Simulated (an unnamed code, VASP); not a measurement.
# TiO2: VASP beside the unnamed code

Aim: how closely do two programs agree when they are given the same cell, functional and k mesh? The structure shown is the end of the unnamed-code relaxation below.

Method: plane waves, with VASP 6.6.1 beside it; PBEsol, in the unnamed code.

### Step 1. Starting point

The structure is tetragonal, space group P4_2/mnm (No. 136). The conventional cell has a = 4.499 Å, b = 4.499 Å, c = 2.981 Å, α = 90.00°, β = 90.00°, γ = 90.00°. Ti has 6 O at 1.93 to 1.94 Å nearest. Nearest to O lie 3 Ti at 1.93 to 1.94 Å. Farther neighbours and most contacts between anions are not listed.

### Step 2. The unnamed code: relaxation, PBEsol

The unnamed code runs on its PAW soft_1 files.

This run makes the geometry at which the two programs are then compared.

Contents of input.yaml:

```yaml
crystal:
  lattice:
    - [4.49948968, 0.0, 0.0]
    - [0.0, 4.49948968, 0.0]
    - [0.0, 0.0, 2.974486592]
  atoms:
    - { symbol: Ti, position: [0.0, 0.0, 0.0] }
    - { symbol: Ti, position: [0.5, 0.5, 0.5] }
    - { symbol: O, position: [0.3044005, 0.3044005, 0.0] }
    - { symbol: O, position: [0.1955995, 0.8044005, 0.5] }
    - { symbol: O, position: [0.6955995, 0.6955995, 0.0] }
    - { symbol: O, position: [0.8044005, 0.1955995, 0.5] }
kpoints:
  mp_grid: { grid: [6, 6, 9] }
scf:
  occupations: { method: fermi_dirac, width: 0.02 }
hamiltonian:
  xc: pbesol
  pseudopotentials: { kind: paw, paw: { folder: soft_1 }, xc_functional: pbe }
basis:
  ecutwfc: 600
output:
  forces: true
  stress: true
relax:
  f_tol: 0.005
  max_steps: 70
  cell: { stress_tol: 0.02, p_target: 0, fix: [a, b, alpha, beta, gamma] }
```

Command:

```
$ dft run input.yaml --threads 4 --pin off --max-ram 10240MiB --backend cpu --events-out ev --progress --plain --runs-dir out
```

Numbers of over 12 decimals in the logs are rounded to 6 here.

The log of the run:

```text
Engine: dft, aarch64-unknown-linux-gnu
Pseudopotentials: kind: paw
Pseudopotential: Ti, paw, valence charge 12, recommended cutoff 420 eV (normal), soft_1/Ti.paw
Pseudopotential: O, paw, valence charge 6, recommended cutoff 420 eV (normal), soft_1/O.paw
Functional definition: PBEsol
  exchange = pbesol_x
  correlation = pbesol_c
Crystal: 6 atoms, lattice volume = 60.220 Å³
Basis set: ecut = 600 eV, 1955 PW (Γ), exchange–correlation on 72×72×48 points (8 copies of the dense FFT grid, shifted against one another)
Bands: 30, of which v1, the nominal top of the filled ones, is band 24 counted from 1 (23 counted from 0)
Symmetry: 16 space group operations
Space group: P42/mnm (ITA 136), of the structure as read, at distance tolerance 3.9e-5 Å
k-points: 50 of 324
Non-local potential: Ti, projectors of the file, l = 0: 3, l = 1: 2, l = 2: 3, l = 3: 1
Non-local potential: O, projectors of the file, l = 0: 2, l = 1: 2, l = 2: 1
PAW form: soft (Blöchl's): semilocal exchange-correlation on the pseudo side does not see the compensation charge
PAW frozen core: Ti, regenerated for the run's functional, and the local potential with it (the file was generated under x = pbe(κ = 0.804, μ = 0.219515), c = pbe(β = 0.066725))
PAW frozen core: O, regenerated for the run's functional, and the local potential with it (the file was generated under x = pbe(κ = 0.804, μ = 0.219515), c = pbe(β = 0.066725))
PAW one-centre angular grid: Ti, 590 points (default); XC on 64 Gauss nodes
PAW one-centre angular grid: O, 110 points (default); XC on 64 Gauss nodes
Initial density: superposition of atomic densities (chi_scale 0.1, normalization cell, long waves kept (reshape's long-wave potential 0.00 eV rms))
Initial wavefunctions: pseudopotential atomic-orbital guess
Functional: x = pbesol(κ = 0.804, μ = 0.123457), c = pbesol(β = 0.046)
SCF iter   1: F=—  HF=-7199.768329 eV  |F-HF|=—  |Δ(HF+E_count)|=         —  Δρ=6.00e-2  dr2=2.02e0  ethr=3.10e-3  ⟨swp⟩=5.8  Hψ=5314  notcnv=0
preconditioner: auto → Resta (q_TF=auto, 2.627 Å⁻¹)  ε∞=8.6  [insulator: Δε(μ)=2.099 eV  Ē_g=9.842 eV  σ=0.020 eV  W_gap=1.00  n_scr=18 (ndim 8)  ℏωp=27.1 eV  f_vac=0.000  D(μ)=0.00/eV (n_scr^D=0)  ε∞_Penn≈8.6]
SCF iter   2: F=—  HF=-7199.630083 eV  |F-HF|=—  |Δ(HF+E_count)|=   1.38e-1  Δρ=3.33e-2  dr2=5.97e-1  ethr=3.10e-3  ⟨swp⟩=2.0  Hψ=2122  notcnv=0  defer=78
SCF iter   3: F=—  HF=-7199.580850 eV  |F-HF|=—  |Δ(HF+E_count)|=   4.92e-2  Δρ=6.86e-3  dr2=3.40e-2  ethr=1.24e-3  ⟨swp⟩=2.7  Hψ=2427  notcnv=0  defer=78
SCF iter   4: F=—  HF=-7199.582577 eV  |F-HF|=—  |Δ(HF+E_count)|=   1.73e-3  Δρ=1.90e-3  dr2=2.56e-3  ethr=7.08e-5  ⟨swp⟩=2.3  Hψ=2336  notcnv=0  defer=78
SCF iter   5: F=—  HF=-7199.583503 eV  |F-HF|=—  |Δ(HF+E_count)|=   9.26e-4  Δρ=3.78e-4  dr2=8.00e-5  ethr=5.34e-6  ⟨swp⟩=2.0  Hψ=2200  notcnv=0  defer=78
SCF iter   6: F=—  HF=-7199.583716 eV  |F-HF|=—  |Δ(HF+E_count)|=   2.13e-4  Δρ=9.35e-5  dr2=5.50e-6  ethr=1.67e-7  ⟨swp⟩=2.0  Hψ=2289  notcnv=0  defer=78
SCF iter   7: F=—  HF=-7199.583720 eV  |F-HF|=—  |Δ(HF+E_count)|=   3.21e-6  Δρ=2.57e-5  dr2=3.92e-7  ethr=1.14e-8  ⟨swp⟩=2.1  Hψ=2092  notcnv=0  defer=78
SCF iter   8: F=-7199.583720 eV  HF=-7199.583720 eV  |F-HF|=3.88e-9  |Δ(HF+E_count)|=   1.92e-7  Δρ=4.68e-6  dr2=8.61e-9  ethr=2.08e-10  ⟨swp⟩=4.0  Hψ=4836  notcnv=0
SCF 1 converged in 8 iterations: F = -7199.583720 eV  dr2 = 8.61e-9
  greatest PAW one-centre occupation: 0.998 electrons in one spin orbital (limit 2), on the Ti atom at site 0 (counted from 0), in its partial waves of l = 0
relax step   1: F+E_penalty+E_count = -7199.58371970 eV  Δ(F+E_penalty+E_count) = +0.000e0 eV  max|allowed force component| = 5.526e-2 eV/Å  Δτ_max = 0.0000 Å  P = +6.075 GPa  Ω = 60.220 Å³  fix = [a, b, alpha, beta, gamma]  reactions: a +8.451, b +8.451 GPa  (8 SCF iters, dr2 threshold 1.00e-7 eV, accepted)
[...]
relax step   2: F+E_penalty+E_count = -7199.58435521 eV  Δ(F+E_penalty+E_count) = -6.355e-4 eV  max|allowed force component| = 3.888e-2 eV/Å  Δτ_max = 0.0007 Å  P = +5.662 GPa  Ω = 60.295 Å³  energy of the carried Pulay correction = -9.878e-6 eV  fix = [a, b, alpha, beta, gamma]  reactions: a +8.177, b +8.177 GPa  (6 SCF iters, dr2 threshold 6.00e-7 eV, accepted)
[...]
relax step   3: F+E_penalty+E_count = -7199.58470408 eV  Δ(F+E_penalty+E_count) = -3.489e-4 eV  max|allowed force component| = 6.937e-5 eV/Å  Δτ_max = 0.0022 Å  P = +5.290 GPa  Ω = 60.352 Å³  energy of the carried Pulay correction = -1.738e-5 eV  fix = [a, b, alpha, beta, gamma]  reactions: a +7.927, b +7.927 GPa  (6 SCF iters, dr2 threshold 6.00e-7 eV, accepted)
[...]
relax step   4: F+E_penalty+E_count = -7199.58472110 eV  Δ(F+E_penalty+E_count) = -1.702e-5 eV  max|allowed force component| = 7.176e-5 eV/Å  Δτ_max = 0.0000 Å  P = +5.290 GPa  Ω = 60.352 Å³  fix = [a, b, alpha, beta, gamma]  reactions: a +7.927, b +7.927 GPa  stress off target by 1.59e-2 GPa on what of the cell is left free  SCF on the basis re-selected at this cell (its energy is not comparable with the rows above)  (9 SCF iters)
basis re-selected at this cell: Δ(F+E_penalty+E_count) = -1.702e-5 eV, ΔP = +0.000 GPa vs the last step (what re-selecting the basis moved, of the pressure what is left beyond the Pulay correction that the steps carried, after the strain that the cell walked since its last selection, with what the two solves' SCF thresholds leave and, on support functions, any second-order correction that the steps lacked; it is no m [...]
SCF converged after 9 iterations
Free energy (F): -7199.584721 eV
Harris-Foulkes:  -7199.584721 eV  (|F-HF|=9.09e-13)
Internal energy: -7199.584721 eV  (E = F + TS)
E sigma→0 (E₀):  -7199.584721 eV
Fermi energy:    10.468644 eV
--- Per-component energies (eV) ---
  E_band       = -373.518750
  E_kinetic    = 1232.579454
  E_local      = -3111.690677  (includes V_loc(G=0)·N_el)
  E_nonlocal   = 327.903518
  E_hartree    = 1173.207131
  E_xc         = -515.466230
  E_vxc        = -655.804916  (∫ρ·V_xc dr)
  E_paw        = -2657.816743  (= ΣΔE_a)
  E_vpaw       = -512.921169  (= ΣTr[D̂ρ^β])
  E_aug_tail   = 0.000778  (compensation charges beyond the density's cutoff)
  E_ewald      = -3648.721874
  E_core_change = 0.419921  (= ΣΔE_core)
  E_smearing   = -0.000000  (= −TS)
  E_closure    = -0.000000  (closes the sum)
  Σ components = -7199.584721   (vs F -7199.584721, Δ=0.00e0)
--- Forces (eV/Å), atoms counted from 1 ---
  atom   1  Ti     0.00000000    -0.00000000     0.00000000
  atom   2  Ti     0.00000000     0.00000000     0.00000000
  atom   3  O     -0.00007176    -0.00007176     0.00000000
  atom   4  O      0.00007176    -0.00007176     0.00000000
  atom   5  O      0.00007176     0.00007176     0.00000000
  atom   6  O     -0.00007176     0.00007176     0.00000000
  max |Σ_I F_I| component: 1.30e-18 eV/Å
--- Stress (GPa, compression-positive) ---
        7.926846       0.000000       0.000000
        0.000000       7.926846       0.000000
        0.000000       0.000000       0.015922
  P = ⅓ Tr σ = 5.2899 GPa (52.899 kbar)
--- Relaxed structure (3 steps of the walk, 3 accepted, 1 SCFs on fresh bases) ---
  F+E_penalty+E_count = -7199.58472110 eV   max|allowed force component| = 7.176e-5 eV/Å   (the final SCF, on the basis selected at the relaxed cell)
  cell:  # Å, volume = 60.3523 Å³
    - [4.49948968, 0.0, 0.0]
    - [0.0, 4.49948968, 0.0]
    - [0.0, 0.0, 2.981036]
  atoms:
    - { symbol: Ti, position: [0, 0, 0.0] }
    - { symbol: Ti, position: [0.5, 0.5, 0.5] }
    - { symbol: O, position: [0.303945, 0.303945, 0.0] }
    - { symbol: O, position: [0.196055, 0.803945, 0.5] }
    - { symbol: O, position: [0.696055, 0.696055, 0.0] }
    - { symbol: O, position: [0.803945, 0.196055, 0.5] }
```

Together with a second run for the bands (not shown), it took 12 s on 4 threads of Arm Neoverse V1, shared host.

### Step 3. VASP: single point, PBEsol, pair 1

The same cell, functional, mesh and smearing now go to VASP, with its own data sets.

Lines of VASP's logs that name or quote its potential files are left out.

Contents of INCAR:

```
SYSTEM = TiO2
PREC = Accurate
ENCUT = 600
EDIFF = 1E-06
NELM = 120
ISMEAR = -1
SIGMA = 0.02
LREAL = .FALSE.
ALGO = Normal
GGA = PS
NBANDS = 30
LASPH = .TRUE.
LORBIT = 11
LWAVE = .FALSE.
LCHARG = .FALSE.
ISIF = 2
GGA_COMPAT = .FALSE.
EFERMI = MIDGAP
KPAR = 2
```

Contents of POSCAR:

```
TiO2
1.0
    4.4994896800      0.0000000000      0.0000000000
    0.0000000000      4.4994896800      0.0000000000
    0.0000000000      0.0000000000      2.9810357096
Ti O
2 4
Direct
    0.0000000000      0.0000000000      0.0000000000
    0.5000000000      0.5000000000      0.5000000000
    0.3039453226      0.3039453226      0.0000000000
    0.1960546774      0.8039453226      0.5000000000
    0.6960546774      0.6960546774      0.0000000000
    0.8039453226      0.1960546774      0.5000000000
```

Contents of KPOINTS:

```
Automatic mesh
0
Gamma
6 6 9
0 0 0
```

PAW data sets: Ti_sv and O (PBE family, release 64).

Command:

```
$ mpirun -np 2 vasp_std
```

The log of the run:

```text
[banner, memory and clock lines left out]
running    2 mpi-ranks, on    1 nodes
 distrk:  each k-point on    1 cores,    2 groups
 distr:  one band on    1 cores,    1 groups

 POSCAR found type information on POSCAR TiO
 POSCAR found :  2 types and       6 ions
|                                                                             |
|               ----> ADVICE to this user running VASP <----                  |
|                                                                             |
|     You enforced a specific xc type in the INCAR file but a different       |
|     [... a line on the potential file left out ...]
|     I HOPE YOU KNOW WHAT YOU ARE DOING!                                     |
|                                                                             |

 LDA part: xc-table for (Slater+PW92), standard interpolation
 POSCAR, INCAR and KPOINTS ok, starting setup
 FFT: planning ... GRIDC
 FFT: planning ... GRID_SOFT
 FFT: planning ... GRID
 WAVECAR not read
 entering main loop
       N       E                     dE             d eps       ncg     rms          rms(c)
DAV:   1     0.708848553655E+03    0.70885E+03   -0.26767E+04  3000   0.211E+03
DAV:   2     0.491423090004E+02   -0.65971E+03   -0.62452E+03  3146   0.591E+02
DAV:   3    -0.670428659169E+02   -0.11619E+03   -0.11272E+03  4620   0.216E+02
DAV:   4    -0.722733197088E+02   -0.52305E+01   -0.52232E+01  4080   0.471E+01
DAV:   5    -0.724913656474E+02   -0.21805E+00   -0.21800E+00  4118   0.805E+00    0.324E+01
DAV:   6    -0.563996559917E+02    0.16092E+02   -0.93484E+01  3672   0.975E+01    0.113E+01
DAV:   7    -0.562106304309E+02    0.18903E+00   -0.12737E+01  3628   0.297E+01    0.848E+00
DAV:   8    -0.562786350447E+02   -0.68005E-01   -0.36947E+00  3508   0.196E+01    0.467E+00
DAV:   9    -0.560354920467E+02    0.24314E+00   -0.15067E+00  3532   0.122E+01    0.109E+00
DAV:  10    -0.560440991680E+02   -0.86071E-02   -0.11860E-01  3696   0.269E+00    0.502E-01
DAV:  11    -0.560403780257E+02    0.37211E-02   -0.17139E-02  3422   0.109E+00    0.848E-02
DAV:  12    -0.560405560367E+02   -0.17801E-03   -0.15191E-03  3226   0.409E-01    0.158E-01
DAV:  13    -0.560403514732E+02    0.20456E-03   -0.71304E-04  3682   0.260E-01    0.320E-02
DAV:  14    -0.560403499104E+02    0.15627E-05   -0.38091E-05  4048   0.565E-02    0.125E-02
DAV:  15    -0.560403504206E+02   -0.51013E-06   -0.34228E-06  3112   0.141E-02
   1 F= -.56040350E+02 E0= -.56040350E+02  d E =-.644973E-22
```

Parts of OUTCAR (step 3):

```text
ion  position               nearest neighbor table
   1  0.000  0.000  0.000-   3 1.93   5 1.93   4 1.94   6 1.94   4 1.94   6 1.94
   2  0.500  0.500  0.500-   4 1.93   6 1.93   5 1.94   3 1.94   3 1.94   5 1.94
   3  0.304  0.304  0.000-   1 1.93   2 1.94   2 1.94
   4  0.196  0.804  0.500-   2 1.93   1 1.94   1 1.94
   5  0.696  0.696  0.000-   1 1.93   2 1.94   2 1.94
   6  0.804  0.196  0.500-   2 1.93   1 1.94   1 1.94

  LATTYP: Found a simple tetragonal cell.
 ALAT       =     4.4994896800
 C/A-ratio  =     0.6625275135

 Subroutine GETGRP returns: Found 16 space group operations
 (whereof  8 operations were pure point group operations)

The static configuration has the point symmetry D_2h.
 The point group associated with its full space group is D_4h.

 Found     50 irreducible k-points:

   k-points           NKPTS =     50   k-points in BZ     NKDIM =     50   number of bands    NBANDS=     30

   dimension x,y,z NGX =    36 NGY =   36 NGZ =   24
   dimension x,y,z NGXF=    72 NGYF=   72 NGZF=   48

   ENCUT  =  600.0 eV  44.10 Ry    6.64 a.u.   8.99  8.99  5.95*2*pi/ulx,y,z

   NELECT =      48.0000    total number of electrons

 k-points in reciprocal lattice and weights: Automatic mesh
   0.00000000  0.00000000  0.00000000       0.003
   0.16666667  0.00000000  0.00000000       0.012
   0.33333333  0.00000000  0.00000000       0.012
   0.50000000  0.00000000  0.00000000       0.006
   0.16666667  0.16666667  0.00000000       0.012
   0.33333333  0.16666667  0.00000000       0.025
   0.50000000  0.16666667  0.00000000       0.012
   0.33333333  0.33333333  0.00000000       0.012
   0.50000000  0.33333333  0.00000000       0.012
[...]
0.50000000  0.33333333  0.44444444       0.025
   0.50000000  0.50000000  0.44444444       0.006

 average (electrostatic) potential at core
       1 -75.5388       2 -75.5388       3 -68.9314       4 -68.9314       5 -68.9314
       6 -68.9314

 E-fermi :   6.1040

 k-point     1 :       0.0000    0.0000    0.0000
  band No.  band energies     occupation
    ...
     20       2.9159      2.00000
     21       4.3631      2.00000
     22       4.7143      2.00000
     23       4.7143      2.00000
     24       5.1840      2.00000
     25       7.0240      0.00000
     26       7.3605      0.00000
     27       7.4979      0.00000
     28       7.6079      0.00000
     29       7.6079      0.00000
    ...

 k-point     2 :       0.1667    0.0000    0.0000
  band No.  band energies     occupation
    ...
     20       2.9254      2.00000
     21       4.1531      2.00000
     22       4.2080      2.00000
     23       4.4658      2.00000
     24       5.0638      2.00000
     25       7.1883      0.00000
     26       7.5587      0.00000
     27       7.7130      0.00000
     28       7.7376      0.00000
     29       7.7951      0.00000
    ...

 k-point     3 :       0.3333    0.0000    0.0000
  band No.  band energies     occupation
    ...
     20       3.0136      2.00000
     21       3.0895      2.00000
     22       3.7033      2.00000
     23       4.2167      2.00000
     24       4.7362      2.00000
     25       7.5049      0.00000
     26       7.7787      0.00000
     27       8.0311      0.00000
     28       8.1275      0.00000
     29       8.1918      0.00000
    ...

  Total        3.1283892      3.1283892      0.2386684      0.0000000      0.0000000      0.0000000
  in kB       83.0496235     83.0496235      6.3359518      0.0000000      0.0000000      0.0000000
  external PRESSURE =      57.4783996 kB  Pullay stress =       0.0000000 kB

  energy-cutoff  :      600.00
  volume of cell :       60.35
      direct lattice vectors                 reciprocal lattice vectors
     4.499489680  0.000000000  0.000000000     0.222247426  0.000000000  0.000000000
     0.000000000  4.499489680  0.000000000     0.000000000  0.222247426  0.000000000
     0.000000000  0.000000000  2.981035710     0.000000000  0.000000000  0.335453882

 POSITION                                       TOTAL-FORCE (eV/Angst)
 -----------------------------------------------------------------------------------
      0.00000      0.00000      0.00000        -0.000000      0.000000      0.000000
      2.24974      2.24974      1.49052        -0.000000      0.000000      0.000000
      1.36760      1.36760      0.00000        -0.007989     -0.007989      0.000000
      0.88215      3.61734      1.49052         0.007989     -0.007989      0.000000
      3.13189      3.13189      0.00000         0.007989      0.007989      0.000000
      3.61734      0.88215      1.49052        -0.007989      0.007989      0.000000
 -----------------------------------------------------------------------------------
    total drift:                                0.000000      0.000000      0.000000

  FREE ENERGIE OF THE ION-ELECTRON SYSTEM (eV)
  ---------------------------------------------------
  free  energy   TOTEN  =       -56.0403504206 eV

  energy  without entropy=      -56.0403504206  energy(sigma->0) =      -56.04035042

 total charge
# of ion       s       p       d       tot
------------------------------------------
    1        2.233   6.325   1.759  10.316
    2        2.233   6.325   1.759  10.316
    3        1.566   3.501   0.000   5.067
    4        1.566   3.501   0.000   5.067
    5        1.566   3.501   0.000   5.067
    6        1.566   3.501   0.000   5.067
--------------------------------------------------
tot         10.729  26.655   3.517  40.901

[... 3 further parts left out ...]
```

The run ends at a pressure of 5.75 GPa, with forces up to 0.011 eV/Å.

### Step 4. Comparison

Known differences besides the potentials themselves: the unnamed code makes its cores anew for this functional, VASP keeps those of its PBE data sets; the unnamed code's pressure holds a Pulay correction, VASP's none. Total energies have different zeros and are not compared.

Compared:

| quantity | unnamed code | VASP | difference |
| --- | --- | --- | --- |
| pressure (GPa) | 5.29 | 5.75 | -0.46 |
| gap on the k mesh (eV) | 1.875 | 1.840 | +0.035 |

The largest component of a force difference here is 8 meV/Å. A gap on the mesh is an upper bound, since the band edges may lie between its points.

### Step 5. The unnamed code: relaxation, PBEsol

This run makes the geometry at which the two programs are then compared. The cell compared in this pair holds 59.60 Å³, against 60.35 Å³ for the pair before.

The structure compared here is the end of the unnamed-code relaxation.

Changes to input.yaml since step 2:

```diff
@@ -2,5 +2,5 @@
   lattice:
-    - [4.49948968, 0.0, 0.0]
-    - [0.0, 4.49948968, 0.0]
-    - [0.0, 0.0, 2.974486592]
+    - [4.45357652, 0.0, 0.0]
+    - [0.0, 4.45357652, 0.0]
+    - [0.0, 0.0, 2.992121888]
   atoms:
```

Command:

```
$ dft run input.yaml --threads 4 --pin off --max-ram 10240MiB --backend cpu --events-out ev --progress --plain --runs-dir out
```

The log of the run:

```text
[...]
Crystal: 6 atoms, lattice volume = 59.347 Å³
Basis set: ecut = 600 eV, 1947 PW (Γ), exchange–correlation on 72×72×48 points (8 copies of the dense FFT grid, shifted against one another)
Bands: 30, of which v1, the nominal top of the filled ones, is band 24 counted from 1 (23 counted from 0)
Symmetry: 16 space group operations
[...]
k-points: 50 of 324
[...]
cell:  # Å, volume = 59.6037 Å³
    - [4.45357652, 0.0, 0.0]
    - [0.0, 4.45357652, 0.0]
    - [0.0, 0.0, 3.005073]
  atoms:
    - { symbol: Ti, position: [0, 0, 0.0] }
    - { symbol: Ti, position: [0.5, 0.5, 0.500000] }
    - { symbol: O, position: [0.303986, 0.303986, 0.0] }
    - { symbol: O, position: [0.196014, 0.803986, 0.500000] }
    - { symbol: O, position: [0.696014, 0.696014, 0.0] }
    - { symbol: O, position: [0.803986, 0.196014, 0.500000] }
[key lines of the parts left out:]
SCF converged after 8 iterations
Free energy (F): -7199.507556 eV
Fermi energy:    10.700754 eV
P = ⅓ Tr σ = 8.1405 GPa (81.405 kbar)
```

Together with a second run for the bands (not shown), it took 13 s on 4 threads of Arm Neoverse V1, shared host.

[end of part 1 of 2]

[Lines on the potential files, build, host, timing and source positions are cut from VASP's logs without a mark.]

[Logs are printed without paths, hosts, clocks, repeated set-up lines and the standing remarks that a program may print on its own settings, such as how far it seeks lower states.]

[Hosts, paths, dates, database ids (printed as entryN), source tags and the programs' standing remarks are cut or masked in the printed files.]

[VASP runs that did not converge can be left out without a line of their own.]
